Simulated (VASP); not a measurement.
# Cu3Pd (P4/mmm) in VASP: a series of runs, part 2 of 2

VASP 6.6.1. Earlier steps stand in the parts before.

### Step 3. Electric field gradients, PBEsol (11.75 Å³/atom)

This run uses another cell than the first one, of 11.75 Å³/atom.

Contents of INCAR:

```
SYSTEM = Cu3Pd
  PREC = Accurate
  ENCUT = 520
  EDIFF = 1E-8
  ISMEAR = -1
  SIGMA = 0.05
  LREAL = .False.
  LASPH = .True.
  NELM = 120
  ALGO = Normal
  ISIF = 2
  LWAVE = .False.
  LCHARG = .False.
  GGA = PS
  LEFG = .True.
  NBANDS = 30
  GGA_COMPAT = .False.
```

Contents of KPOINTS:

```
Automatic mesh
0
Gamma
  11 11 11
  0 0 0
```

Contents of POSCAR:

```
Cu3Pd
1.0
    3.6215298439      0.0000000000      0.0000000000
    0.0000000000      3.6215298439      0.0000000000
    0.0000000000      0.0000000000      3.5843055718
Cu Pd
3 1
Direct
    0.0000000000      0.5000000000      0.5000000000
    0.5000000000      0.0000000000      0.5000000000
    0.5000000000      0.5000000000      0.0000000000
    0.0000000000      0.0000000000      0.0000000000
```

Potentials or basis: VASP PAW PBE potentials, release 64 (Cu, Pd).

Started as:

```
cat potpaw_PBE.64/Cu/POTCAR potpaw_PBE.64/Pd/POTCAR > POTCAR
mpirun -np 1 vasp_std > vasp.out
```

OUTCAR:

```text
SYSTEM = Cu3Pd
   PREC = Accurate
   ENCUT = 520
   EDIFF = 1E-8
   ISMEAR = -1
   LREAL = .False.
   LASPH = .True.
   NELM = 120
   ISIF = 2
   GGA = PS

 ion  position               nearest neighbor table
   1  0.000  0.500  0.500-   3 2.55   4 2.55   3 2.55   4 2.55   4 2.55   4 2.55   3 2.55   3 2.55
                             2 2.56   2 2.56   2 2.56   2 2.56
   2  0.500  0.000  0.500-   3 2.55   4 2.55   3 2.55   4 2.55   3 2.55   3 2.55   4 2.55   4 2.55
                             1 2.56   1 2.56   1 2.56   1 2.56
   3  0.500  0.500  0.000-   1 2.55   2 2.55   1 2.55   2 2.55   2 2.55   2 2.55   1 2.55   1 2.55
                             4 2.56   4 2.56   4 2.56   4 2.56
   4  0.000  0.000  0.000-   1 2.55   2 2.55   1 2.55   2 2.55   1 2.55   1 2.55   2 2.55   2 2.55
                             3 2.56   3 2.56   3 2.56   3 2.56

  LATTYP: Found a simple tetragonal cell.
 ALAT       =     3.6215298439
 C/A-ratio  =     0.9897213957

  Lattice vectors:

 A1 = (   3.6215298439,   0.0000000000,   0.0000000000)
 A2 = (   0.0000000000,   3.6215298439,   0.0000000000)
 A3 = (   0.0000000000,   0.0000000000,   3.5843055718)

Analysis of symmetry for initial positions (statically):
=====================================================================
 Subroutine PRICEL returns:
 Original cell was already a primitive cell.

 Routine SETGRP: Setting up the symmetry group for a
 simple tetragonal supercell.

 Subroutine GETGRP returns: Found 16 space group operations
 (whereof 16 operations were pure point group operations)
 out of a pool of 16 trial point group operations.

The static configuration has the point symmetry D_4h.

Analysis of symmetry for dynamics (positions and initial velocities):
=====================================================================
 Subroutine PRICEL returns:
 Original cell was already a primitive cell.

 Routine SETGRP: Setting up the symmetry group for a
 simple tetragonal supercell.

 Subroutine GETGRP returns: Found 16 space group operations
 (whereof 16 operations were pure point group operations)
 out of a pool of 16 trial point group operations.

The dynamic configuration has the point symmetry D_4h.

 Subroutine INISYM returns: Found 16 space group operations
 (whereof 16 operations are pure point group operations),
 and found     1 'primitive' translations

----------------------------------------------------------------------------------------

                                     Primitive cell

  volume of cell :      47.0099

  direct lattice vectors                    reciprocal lattice vectors
     3.621529844  0.000000000  0.000000000     0.276126400  0.000000000  0.000000000
     0.000000000  3.621529844  0.000000000     0.000000000  0.276126400  0.000000000
     0.000000000  0.000000000  3.584305572     0.000000000  0.000000000  0.278994070

  length of vectors
     3.621529844  3.621529844  3.584305572     0.276126400  0.276126400  0.278994070

[... 97 lines left out ...]
   EMIN   =  10.00;   EMAX   =-10.00  energy-range for DOS
   EFERMI =   0.00;   METHOD = LEGACY
   ISMEAR =    -1;   SIGMA  =   0.05  broadening in eV -4-tet -1-fermi 0-gaus
   EFERMI_NEDOS =   21; number of points for ismear=-14 and -15
   IALGO  =     38    algorithm
   IMIX   =      4    mixing-type and parameters
     AMIX     =   0.40;   BMIX     =  1.00
     AMIX_MAG =   1.60;   BMIX_MAG =  1.00
  volume/ion in A,a.u.               =      11.75        79.31
  Fermi-wavevector in a.u.,A,eV,Ry     =   1.589161  3.003079 34.360602  2.525433
  Thomas-Fermi vector in A             =   2.688053
   LORBIT       =      0    0 simple, 1 ext, 2 COOP (PROOUT), +10 PAW based schemes
   GGA     = PS    functional components
   LHFCALC =     F    Hartree Fock is set to
   AEXX    =    0.0000 exact exchange contribution
   IVDW    =     0    specifies the selected vdW correction
   LEPSILON=     F    determine dielectric tensor
   LRPA    =     F    only Hartree local field effects (RPA)
 non-spin polarized calculation
  energy-cutoff  :      520.00
  volume of cell :       47.01
 maximum number of plane-waves:      1288
 NGX is ok and might be reduce to    28
   NGX = 13   NGY = 13   NGZ = 13

 number of electron      42.9999930 magnetization

 Free energy of the ion-electron system (eV)
  ---------------------------------------------------
  ext. energy  EPLUGINS =         0.00000000
  ---------------------------------------------------
  free energy    TOTEN  =       -19.23540271 eV

  energy without entropy =      -19.22250953  energy(sigma->0) =      -19.22895612

 E-fermi :   8.8121     XC(G=0): -13.4246

 val. band max:        8.7932014464   @ k =   0.2727   0.0909   0.0909
 cond. band min:       8.8272076858   @ k =   0.4545   0.3636   0.3636
 fundamental gap:      0.0340062394
 Fermi energy:         8.8121339316

 k-point     1 :       0.0000    0.0000    0.0000
  band No.  band energies     occupation
      1      -0.3211      2.00000
      2       3.2180      2.00000
      3       3.2218      2.00000
      4       4.0274      2.00000
      5       4.0337      2.00000
      6       4.0337      2.00000
[... 781 lines left out ...]
     29      20.6779      0.00000
     30      21.0580      0.00000

 [... further k-points ...]

------------------------ aborting loop because EDIFF is reached ----------------------------------------

  FORCE on cell =-STRESS in cart. coord.  units (eV):
  Direction    XX          YY          ZZ          XY          YZ          ZX
  --------------------------------------------------------------------------------------
  -------------------------------------------------------------------------------------
  Total        2.2174063      2.2174063      2.4273824      0.0000000      0.0000000      0.0000000
  in kB       75.5730052     75.5730052     82.7293511      0.0000000      0.0000000      0.0000000
  external PRESSURE =      77.9584538 kB  Pullay stress =       0.0000000 kB

 VOLUME and BASIS-vectors are now :
 -----------------------------------------------------------------------------
  energy-cutoff  :      520.00
  volume of cell :       47.01
      direct lattice vectors                 reciprocal lattice vectors
     3.621529844  0.000000000  0.000000000     0.276126400  0.000000000  0.000000000
     0.000000000  3.621529844  0.000000000     0.000000000  0.276126400  0.000000000
     0.000000000  0.000000000  3.584305572     0.000000000  0.000000000  0.278994070

 POSITION                                       TOTAL-FORCE (eV/Angst)
 -----------------------------------------------------------------------------------
      0.00000      1.81076      1.79215         0.000000      0.000000      0.000000
      1.81076      0.00000      1.79215         0.000000      0.000000      0.000000
      1.81076      1.81076      0.00000         0.000000      0.000000      0.000000
      0.00000      0.00000      0.00000         0.000000      0.000000      0.000000
 -----------------------------------------------------------------------------------
    total drift:                                0.000000      0.000000      0.000000

  FREE ENERGIE OF THE ION-ELECTRON SYSTEM (eV)
  ---------------------------------------------------
  free  energy   TOTEN  =       -19.2354027083 eV

  energy  without entropy=      -19.2225095251  energy(sigma->0) =      -19.22895612

 Electric field gradients (V/A^2)
---------------------------------------------------------------------
 ion       V_xx      V_yy      V_zz      V_xy      V_xz      V_yz
---------------------------------------------------------------------
   1      30.243   -15.261   -14.982    -0.000     0.000    -0.000
   2     -15.261    30.243   -14.982     0.000     0.000     0.000
   3     -14.590   -14.590    29.181     0.000     0.000     0.000
   4       0.296     0.296    -0.592    -0.000     0.000     0.000
---------------------------------------------------------------------

 Electric field gradients after diagonalization (V/A^2)
 (convention: |V_zz| > |V_xx| > |V_yy|)
----------------------------------------------------------------------
 ion       V_xx      V_yy      V_zz     asymmetry (V_yy - V_xx)/ V_zz
----------------------------------------------------------------------
   1     -15.261   -14.982    30.243       0.009
   2     -15.261   -14.982    30.243       0.009
   3     -14.590   -14.590    29.181       0.000
   4       0.296     0.296    -0.592       0.000
----------------------------------------------------------------------

           NMR quadrupolar parameters

 Cq : quadrupolar parameter    Cq=e*Q*V_zz/h
 eta: asymmetry parameters     (V_yy - V_xx)/ V_zz
 Q  : nuclear electric quadrupole moment in mb (millibarn)
----------------------------------------------------------------------
 ion       Cq(MHz)       eta       Q (mb)
----------------------------------------------------------------------
   1       0.073       0.009       1.000
   2       0.073       0.009       1.000
   3       0.071       0.000       1.000
   4      -0.001       0.000       1.000
----------------------------------------------------------------------
```

Run time: 4.4 min. Hardware: 1 thread of Intel Xeon 8259CL, shared host; peak memory 0.27 GiB.

What came out:

```
Free energy                             : -19.2354 eV
Pressure                                : 7.8 GPa
Band gap on the k mesh                  : zero (an odd number of electrons rules out a gap without spin polarisation)
Largest electric field gradient by atom : Cu +30.2, +29.2 (each value once); Pd -0.6 V/Å²
```

Levels at points of the mesh, in eV from the Fermi level:
```tsv
k point	band 19	band 20	band 21	band 22	band 23	band 24
(0.00, 0.00, 0.00)	-0.41	-0.36	-0.36	1.97	1.97	2.19
```

Electric field gradients, principal values (V/Å²):
```
atom    least   middle  greatest (by size)
1 Cu  -14.982  -15.261              30.243
2 Cu  -14.982  -15.261              30.243
3 Cu  -14.590  -14.590              29.181
4 Pd    0.296    0.296              -0.592
```

Caveat: the cell stands under pressure; without QUAD_EFG the Cq values of the log hold for a quadrupole moment of 1 mb, not for the nuclei; the PAW data sets were made with another functional, which shifts forces and pressure a little.

### Step 4. Electric field gradients, PBEsol (11.75 Å³/atom)

This run uses another cell than the first one, of 11.75 Å³/atom.

Contents of INCAR:

```
  ALGO = Normal
  EDIFF = 1E-8
  ENCUT = 520
  GGA = PS
  GGA_COMPAT = F
  ISIF = 2
  ISMEAR = -1
  LASPH = T
  LCHARG = F
  LEFG = T
  LREAL = F
  LWAVE = F
  NBANDS = 30
  NELM = 120
  PREC = Accurate
  SIGMA = 0.05
```

Contents of KPOINTS:

```
k-points
0
Gamma
  11 11 11
```

POSCAR is that of step 3.

Potentials or basis: VASP PAW PBE potentials, release 64 (Cu, Pd).

Started as:

```
cat potpaw_PBE.64/Cu/POTCAR potpaw_PBE.64/Pd/POTCAR > POTCAR
mpirun -np 1 vasp_std > vasp.out
```

OUTCAR:

```text
EDIFF = 1E-8
   ENCUT = 520
   GGA = PS
   ISIF = 2
   ISMEAR = -1
   LASPH = T
   LREAL = F
   NELM = 120
   PREC = Accurate

 ion  position               nearest neighbor table
   1  0.000  0.500  0.500-   3 2.55   4 2.55   3 2.55   4 2.55   4 2.55   4 2.55   3 2.55   3 2.55
                             2 2.56   2 2.56   2 2.56   2 2.56
   2  0.500  0.000  0.500-   3 2.55   4 2.55   3 2.55   4 2.55   3 2.55   3 2.55   4 2.55   4 2.55
                             1 2.56   1 2.56   1 2.56   1 2.56
   3  0.500  0.500  0.000-   1 2.55   2 2.55   1 2.55   2 2.55   2 2.55   2 2.55   1 2.55   1 2.55
                             4 2.56   4 2.56   4 2.56   4 2.56
   4  0.000  0.000  0.000-   1 2.55   2 2.55   1 2.55   2 2.55   1 2.55   1 2.55   2 2.55   2 2.55
                             3 2.56   3 2.56   3 2.56   3 2.56

  LATTYP: Found a simple tetragonal cell.
 ALAT       =     3.6215298439
 C/A-ratio  =     0.9897213957

  Lattice vectors:

 A1 = (   3.6215298439,   0.0000000000,   0.0000000000)
 A2 = (   0.0000000000,   3.6215298439,   0.0000000000)
 A3 = (   0.0000000000,   0.0000000000,   3.5843055718)

Analysis of symmetry for initial positions (statically):
=====================================================================
 Subroutine PRICEL returns:
 Original cell was already a primitive cell.

 Routine SETGRP: Setting up the symmetry group for a
 simple tetragonal supercell.

 Subroutine GETGRP returns: Found 16 space group operations
 (whereof 16 operations were pure point group operations)
 out of a pool of 16 trial point group operations.

The static configuration has the point symmetry D_4h.

Analysis of symmetry for dynamics (positions and initial velocities):
=====================================================================
 Subroutine PRICEL returns:
 Original cell was already a primitive cell.

 Routine SETGRP: Setting up the symmetry group for a
 simple tetragonal supercell.

 Subroutine GETGRP returns: Found 16 space group operations
 (whereof 16 operations were pure point group operations)
 out of a pool of 16 trial point group operations.

The dynamic configuration has the point symmetry D_4h.

 Subroutine INISYM returns: Found 16 space group operations
 (whereof 16 operations are pure point group operations),
 and found     1 'primitive' translations

----------------------------------------------------------------------------------------

                                     Primitive cell

  volume of cell :      47.0099

  direct lattice vectors                    reciprocal lattice vectors
     3.621529844  0.000000000  0.000000000     0.276126400  0.000000000  0.000000000
     0.000000000  3.621529844  0.000000000     0.000000000  0.276126400  0.000000000
     0.000000000  0.000000000  3.584305572     0.000000000  0.000000000  0.278994070

  length of vectors
     3.621529844  3.621529844  3.584305572     0.276126400  0.276126400  0.278994070

  position of ions in fractional coordinates (direct lattice)
     0.000000000  0.500000000  0.500000000
     0.500000000  0.000000000  0.500000000
     0.500000000  0.500000000  0.000000000
     0.000000000  0.000000000  0.000000000

  ion indices of the primitive-cell ions
   primitive index   ion index
                 1           1
                 2           2
[... 93 lines left out ...]
     AMIX     =   0.40;   BMIX     =  1.00
     AMIX_MAG =   1.60;   BMIX_MAG =  1.00
  volume/ion in A,a.u.               =      11.75        79.31
  Fermi-wavevector in a.u.,A,eV,Ry     =   1.589161  3.003079 34.360602  2.525433
  Thomas-Fermi vector in A             =   2.688053
   LORBIT       =      0    0 simple, 1 ext, 2 COOP (PROOUT), +10 PAW based schemes
   GGA     = PS    functional components
   LHFCALC =     F    Hartree Fock is set to
   AEXX    =    0.0000 exact exchange contribution
   IVDW    =     0    specifies the selected vdW correction
   LEPSILON=     F    determine dielectric tensor
   LRPA    =     F    only Hartree local field effects (RPA)
 non-spin polarized calculation
  energy-cutoff  :      520.00
  volume of cell :       47.01
 maximum number of plane-waves:      1288
 NGX is ok and might be reduce to    28
   NGX = 13   NGY = 13   NGZ = 13

 number of electron      42.9999930 magnetization

 Free energy of the ion-electron system (eV)
  ---------------------------------------------------
  ext. energy  EPLUGINS =         0.00000000
  ---------------------------------------------------
  free energy    TOTEN  =       -19.23540271 eV

  energy without entropy =      -19.22250953  energy(sigma->0) =      -19.22895612

 E-fermi :   8.8121     XC(G=0): -13.4246

 val. band max:        8.7932014464   @ k =   0.2727   0.0909   0.0909
 cond. band min:       8.8272076858   @ k =   0.4545   0.3636   0.3636
 fundamental gap:      0.0340062394
 Fermi energy:         8.8121339316

 k-point     1 :       0.0000    0.0000    0.0000
  band No.  band energies     occupation
      1      -0.3211      2.00000
      2       3.2180      2.00000
      3       3.2218      2.00000
      4       4.0274      2.00000
      5       4.0337      2.00000
      6       4.0337      2.00000
[... 781 lines left out ...]
     29      20.6779      0.00000
     30      21.0580      0.00000

 [... further k-points ...]

------------------------ aborting loop because EDIFF is reached ----------------------------------------

  FORCE on cell =-STRESS in cart. coord.  units (eV):
  Direction    XX          YY          ZZ          XY          YZ          ZX
  --------------------------------------------------------------------------------------
  -------------------------------------------------------------------------------------
  Total        2.2174063      2.2174063      2.4273824      0.0000000      0.0000000      0.0000000
  in kB       75.5730052     75.5730052     82.7293511      0.0000000      0.0000000      0.0000000
  external PRESSURE =      77.9584538 kB  Pullay stress =       0.0000000 kB

 VOLUME and BASIS-vectors are now :
 -----------------------------------------------------------------------------
  energy-cutoff  :      520.00
  volume of cell :       47.01
      direct lattice vectors                 reciprocal lattice vectors
     3.621529844  0.000000000  0.000000000     0.276126400  0.000000000  0.000000000
     0.000000000  3.621529844  0.000000000     0.000000000  0.276126400  0.000000000
     0.000000000  0.000000000  3.584305572     0.000000000  0.000000000  0.278994070

 POSITION                                       TOTAL-FORCE (eV/Angst)
 -----------------------------------------------------------------------------------
      0.00000      1.81076      1.79215         0.000000      0.000000      0.000000
      1.81076      0.00000      1.79215         0.000000      0.000000      0.000000
      1.81076      1.81076      0.00000         0.000000      0.000000      0.000000
      0.00000      0.00000      0.00000         0.000000      0.000000      0.000000
 -----------------------------------------------------------------------------------
    total drift:                                0.000000      0.000000      0.000000

  FREE ENERGIE OF THE ION-ELECTRON SYSTEM (eV)
  ---------------------------------------------------
  free  energy   TOTEN  =       -19.2354027083 eV

  energy  without entropy=      -19.2225095251  energy(sigma->0) =      -19.22895612

 Electric field gradients (V/A^2)
---------------------------------------------------------------------
 ion       V_xx      V_yy      V_zz      V_xy      V_xz      V_yz
---------------------------------------------------------------------
   1      30.243   -15.261   -14.982    -0.000     0.000    -0.000
   2     -15.261    30.243   -14.982     0.000     0.000     0.000
   3     -14.590   -14.590    29.181     0.000     0.000     0.000
   4       0.296     0.296    -0.592    -0.000     0.000     0.000
---------------------------------------------------------------------

 Electric field gradients after diagonalization (V/A^2)
 (convention: |V_zz| > |V_xx| > |V_yy|)
----------------------------------------------------------------------
 ion       V_xx      V_yy      V_zz     asymmetry (V_yy - V_xx)/ V_zz
----------------------------------------------------------------------
   1     -15.261   -14.982    30.243       0.009
   2     -15.261   -14.982    30.243       0.009
   3     -14.590   -14.590    29.181       0.000
   4       0.296     0.296    -0.592       0.000
----------------------------------------------------------------------

           NMR quadrupolar parameters

 Cq : quadrupolar parameter    Cq=e*Q*V_zz/h
 eta: asymmetry parameters     (V_yy - V_xx)/ V_zz
 Q  : nuclear electric quadrupole moment in mb (millibarn)
----------------------------------------------------------------------
 ion       Cq(MHz)       eta       Q (mb)
----------------------------------------------------------------------
   1       0.073       0.009       1.000
   2       0.073       0.009       1.000
   3       0.071       0.000       1.000
   4      -0.001       0.000       1.000
----------------------------------------------------------------------
```

It took 4 min on 1 thread of Intel Xeon 8259CL, shared host; peak memory 0.28 GiB.

Results:

- Free energy: -19.2354 eV
- Pressure: 7.8 GPa
- Band gap on the k mesh: zero (an odd number of electrons rules out a gap without spin polarisation)
- Largest electric field gradient by atom: Cu +30.2, +29.2 (each value once); Pd -0.6 V/Å²

Levels at points of the mesh, in eV from the Fermi level:
```
           k point  band 19  band 20  band 21  band 22  band 23  band 24
(0.00, 0.00, 0.00)    -0.41    -0.36    -0.36     1.97     1.97     2.19
```

Electric field gradients, principal values (V/Å²):
```csv
atom,least,middle,greatest (by size)
1 Cu,-14.982,-15.261,30.243
2 Cu,-14.982,-15.261,30.243
3 Cu,-14.590,-14.590,29.181
4 Pd,0.296,0.296,-0.592
```

Caveat: the cell stands under pressure; without QUAD_EFG the Cq values of the log hold for a quadrupole moment of 1 mb, not for the nuclei; the PAW data sets were made with another functional, which shifts forces and pressure a little.
